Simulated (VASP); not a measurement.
# LaP2Ru2 (I4/mmm) in VASP: settings compared

The runs below take LaP2Ru2 through single point, with PBEsol+D3(BJ), LDA, BLYP+D3(BJ).

Program: VASP 6.6.1. These are calculated values, not measurements. Logs are shortened: lines on timing, memory, paths and dates and some standing lists are left out, and cuts for length are marked.

## (1) The cell of the first run

The structure is tetragonal, space group I4/mmm (No. 139). The conventional cell has a = 4.025 Å, b = 4.025 Å, c = 9.840 Å, α = 90.00°, β = 90.00°, γ = 90.00°. Within 4.1 Å of La (site symmetry 4/mmm) lie 10 P at 3.12 to 3.63 Å and 8 Ru at 3.18 Å and 4 La at 4.02 Å. Within 3.2 Å of P (site symmetry 4mm) lie 4 Ru at 2.33 Å and 1 P at 2.58 Å and 4 La at 3.12 Å. Ru (site symmetry -4m2) has 4 P at 2.33 Å and 4 Ru at 2.85 Å and 4 La at 3.18 Å within 3.2 Å.

## (2) Single point, PBEsol+D3(BJ)

File INCAR:

```
SYSTEM = LaP2Ru2
ALGO     = Normal         ! electronic algorithm
EDIFF    = 1E-7           ! SCF threshold, eV
ENCUT    = 520            ! plane-wave cutoff, eV
GGA      = PS             ! functional
ISIF     = 2              ! what is computed and relaxed
ISMEAR   = 0              ! smearing method
IVDW     = 12             ! dispersion correction
LASPH    = .True.         ! aspherical terms in the spheres
LCHARG   = .False.        ! write CHGCAR
LREAL    = .False.        ! projectors in reciprocal space
LWAVE    = .False.        ! write WAVECAR
NBANDS   = 32             ! bands
NELM     = 60             ! most SCF steps
PREC     = Accurate       ! precision mode
SIGMA    = 0.05           ! smearing width, eV
```

File KPOINTS:

```
k-points
0
Gamma
  10 10 10
  0 0 0
```

File POSCAR:

```
LaP2Ru2
1.0
   -2.0123049784      2.0123049784      4.9201808159
    2.0123049784     -2.0123049784      4.9201808159
    2.0123049784      2.0123049784     -4.9201808159
La P Ru
1 2 2
Direct
    0.0000000000      0.0000000000      0.0000000000
    0.6309583182      0.6309583182      0.0000000000
    0.3690416818      0.3690416818      0.0000000000
    0.7500000000      0.2500000000      0.5000000000
    0.2500000000      0.7500000000      0.5000000000
```

Potentials or basis: VASP PAW PBE potentials, release 64 (La, P, Ru_pv).

The run is started by

```bash
$ cat potpaw_PBE.64/La/POTCAR potpaw_PBE.64/P/POTCAR potpaw_PBE.64/Ru_pv/POTCAR > POTCAR
$ mpirun -np 1 vasp_std > vasp.out
```

OUTCAR:

```text
SYSTEM = LaP2Ru2
   EDIFF = 1E-7
   ENCUT = 520
   GGA = PS
   ISIF = 2
   ISMEAR = 0
   IVDW = 12
   LASPH = .True.
   LREAL = .False.
   NELM = 60
   PREC = Accurate
 IVDW          = 12

 ion  position               nearest neighbor table
   1  0.000  0.000  0.000-   2 3.12   3 3.12   2 3.12   3 3.12   2 3.12   3 3.12   3 3.12   2 3.12
                             5 3.18   4 3.18   5 3.18   4 3.18   4 3.18   4 3.18   5 3.18   5 3.18
   2  0.631  0.631  0.000-   4 2.33   5 2.33   5 2.33   4 2.33   3 2.58   1 3.12   1 3.12   1 3.12
                             1 3.12
   3  0.369  0.369  0.000-   4 2.33   5 2.33   5 2.33   4 2.33   2 2.58   1 3.12   1 3.12   1 3.12
                             1 3.12
   4  0.750  0.250  0.500-   2 2.33   3 2.33   3 2.33   2 2.33   5 2.85   5 2.85   5 2.85   5 2.85
                             1 3.18   1 3.18   1 3.18   1 3.18
   5  0.250  0.750  0.500-   2 2.33   3 2.33   3 2.33   2 2.33   4 2.85   4 2.85   4 2.85   4 2.85
                             1 3.18   1 3.18   1 3.18   1 3.18

  LATTYP: Found a body centered tetragonal cell.
 ALAT       =     4.0246099568
 C/A-ratio  =     2.4450472810

  Lattice vectors:

 A1 = (  -2.0123049784,   2.0123049784,   4.9201808159)
 A2 = (   2.0123049784,  -2.0123049784,   4.9201808159)
 A3 = (   2.0123049784,   2.0123049784,  -4.9201808159)

Analysis of symmetry for initial positions (statically):
=====================================================================
 Subroutine PRICEL returns:
 Original cell was already a primitive cell.

 Routine SETGRP: Setting up the symmetry group for a
 body centered tetragonal supercell.

 Subroutine GETGRP returns: Found 16 space group operations
 (whereof 16 operations were pure point group operations)
 out of a pool of 16 trial point group operations.

The static configuration has the point symmetry D_4h.

Analysis of symmetry for dynamics (positions and initial velocities):
=====================================================================
 Subroutine PRICEL returns:
 Original cell was already a primitive cell.

 Routine SETGRP: Setting up the symmetry group for a
 body centered tetragonal supercell.

 Subroutine GETGRP returns: Found 16 space group operations
 (whereof 16 operations were pure point group operations)
 out of a pool of 16 trial point group operations.

The dynamic configuration has the point symmetry D_4h.

 Subroutine INISYM returns: Found 16 space group operations
 (whereof 16 operations are pure point group operations),
 and found     1 'primitive' translations

----------------------------------------------------------------------------------------
[... 104 lines left out ...]
   NFREE  =      0    steps in history (QN), initial steepest desc. (CG)
   ISIF   =      2    stress and relaxation
   ISYM   =      2    0-nonsym 1-usesym 2-fastsym
   POTIM  = 0.5000    time-step for ionic-motion
   TEBEG  =    0.0;   TEEND  =   0.0 temperature during run
   PSTRESS=    0.0 pullay stress
   NELECT =      49.0000    total number of electrons
   NUPDOWN=      -1.0000    fix difference up-down
   EMIN   =  10.00;   EMAX   =-10.00  energy-range for DOS
   EFERMI =   0.00;   METHOD = LEGACY
   ISMEAR =     0;   SIGMA  =   0.05  broadening in eV -4-tet -1-fermi 0-gaus
   EFERMI_NEDOS =   21; number of points for ismear=-14 and -15
   IALGO  =     38    algorithm
   IMIX   =      4    mixing-type and parameters
     AMIX     =   0.40;   BMIX     =  1.00
     AMIX_MAG =   1.60;   BMIX_MAG =  1.00
  volume/ion in A,a.u.               =      15.94       107.56
  Fermi-wavevector in a.u.,A,eV,Ry     =   1.392079  2.630648 26.366523  1.937885
  Thomas-Fermi vector in A             =   2.515857
   LORBIT       =      0    0 simple, 1 ext, 2 COOP (PROOUT), +10 PAW based schemes
   GGA     = PS    functional components
   LHFCALC =     F    Hartree Fock is set to
   AEXX    =    0.0000 exact exchange contribution
   IVDW    =    12    specifies the selected vdW correction
   LEPSILON=     F    determine dielectric tensor
   LRPA    =     F    only Hartree local field effects (RPA)
 non-spin polarized calculation
 Gauss-broadening in eV      SIGMA  =   0.05
  energy-cutoff  :      520.00
  volume of cell :       79.69
 maximum number of plane-waves:      2174
   NGX = 21   NGY = 21   NGZ = 21

 number of electron      48.9999995 magnetization

 Free energy of the ion-electron system (eV)
  ---------------------------------------------------
  ext. energy  EPLUGINS =         0.00000000
  ---------------------------------------------------
  free energy    TOTEN  =       -42.54852602 eV

  energy without entropy =      -42.54594886  energy(sigma->0) =      -42.54723744

 E-fermi :  11.8875     XC(G=0): -12.4040

 val. band max:       11.8857692738   @ k =   0.3000   0.3000   0.0000
 cond. band min:      11.9182809993   @ k =  -0.2000   0.3000   0.2000
 fundamental gap:      0.0325117255
 Fermi energy:        11.8874851600

 k-point     1 :       0.0000    0.0000    0.0000
  band No.  band energies     occupation
      1     -31.1775      2.00000
      2     -31.1775      2.00000
      3     -30.8927      2.00000
      4     -30.8685      2.00000
      5     -30.8685      2.00000
      6     -30.8114      2.00000
[... 829 lines left out ...]
     31      14.5412      0.00000
     32      14.7086      0.00000

 [... further k-points ...]

------------------------ aborting loop because EDIFF is reached ----------------------------------------

 Edisp (eV)   -2.75939

 E8    (eV) :    -1.8910

  FORCE on cell =-STRESS in cart. coord.  units (eV):
  Direction    XX          YY          ZZ          XY          YZ          ZX
  --------------------------------------------------------------------------------------
  -------------------------------------------------------------------------------------
  Total       0.00672     0.00672    -0.01529     0.00000    -0.00000    -0.00000
  in kB       0.13506     0.13506    -0.30747     0.00000    -0.00000    -0.00000
  external pressure =       -0.01 kB  Pullay stress =        0.00 kB

 VOLUME and BASIS-vectors are now :
 -----------------------------------------------------------------------------
  energy-cutoff  :      520.00
  volume of cell :       79.69
      direct lattice vectors                 reciprocal lattice vectors
    -2.012304978  2.012304978  4.920180816     0.000000000  0.248471283  0.101622282
     2.012304978 -2.012304978  4.920180816     0.248471283  0.000000000  0.101622282
     2.012304978  2.012304978 -4.920180816     0.248471283  0.248471283  0.000000000

 POSITION                                       TOTAL-FORCE (eV/Angst)
 -----------------------------------------------------------------------------------
      0.00000      0.00000      0.00000        -0.000000     -0.000000     -0.000000
      0.00000      0.00000      6.20886         0.000000      0.000000     -0.013120
      0.00000      0.00000      3.63150         0.000000      0.000000      0.013120
     -0.00000      2.01230      2.46009        -0.000000     -0.000000     -0.000000
      2.01230     -0.00000      2.46009        -0.000000     -0.000000      0.000000
 -----------------------------------------------------------------------------------
    total drift:                               -0.000000     -0.000000     -0.000000

  FREE ENERGIE OF THE ION-ELECTRON SYSTEM (eV)
  ---------------------------------------------------
  free  energy   TOTEN  =       -45.3079205956 eV

  energy  without entropy=      -45.3053434351  energy(sigma->0) =      -45.30663202
```

stdout:

```text
POSCAR found type information on POSCAR LaP Ru
 POSCAR found :  3 types and       5 ions
 scaLAPACK will be used
 -----------------------------------------------------------------------------
|                                                                             |
|                                                                             |
|     You enforced a specific xc type in the INCAR file but a different       |
|     I HOPE YOU KNOW WHAT YOU ARE DOING!                                     |
|                                                                             |
 -----------------------------------------------------------------------------

 LDA part: xc-table for (Slater+PW92), standard interpolation
 POSCAR, INCAR and KPOINTS ok, starting setup
 FFT: planning ... GRIDC
 FFT: planning ... GRID_SOFT
 FFT: planning ... GRID
 WAVECAR not read
 entering main loop
```

It took 8.9 min on 1 thread of Intel Xeon Platinum 8488C (Sapphire Rapids), shared host; peak memory 0.46 GiB.

What came out:

```yaml
Free_energy: -45.3079 eV
Pressure: 0.0 GPa
Largest_force: 0.013 eV/Å
Band_gap_on_the_k_mesh: zero (an odd number of electrons rules out a gap without spin polarisation)
Dispersion_energy_per_atom: -0.552 eV
```

Forces on the atoms (eV/Å):
```
La   0.000  0.000  0.000
P    0.000  0.000 -0.013
P    0.000  0.000  0.013
Ru   0.000  0.000  0.000
Ru   0.000  0.000  0.000
```

Caveat: the PAW data sets were made with another functional, which shifts forces and pressure a little; spin-orbit coupling is left out, which moves the levels of the heavy elements.

[end of part 1 of 2]

The gap in the log of VASP goes by the Fermi energy; the results here count the filled bands.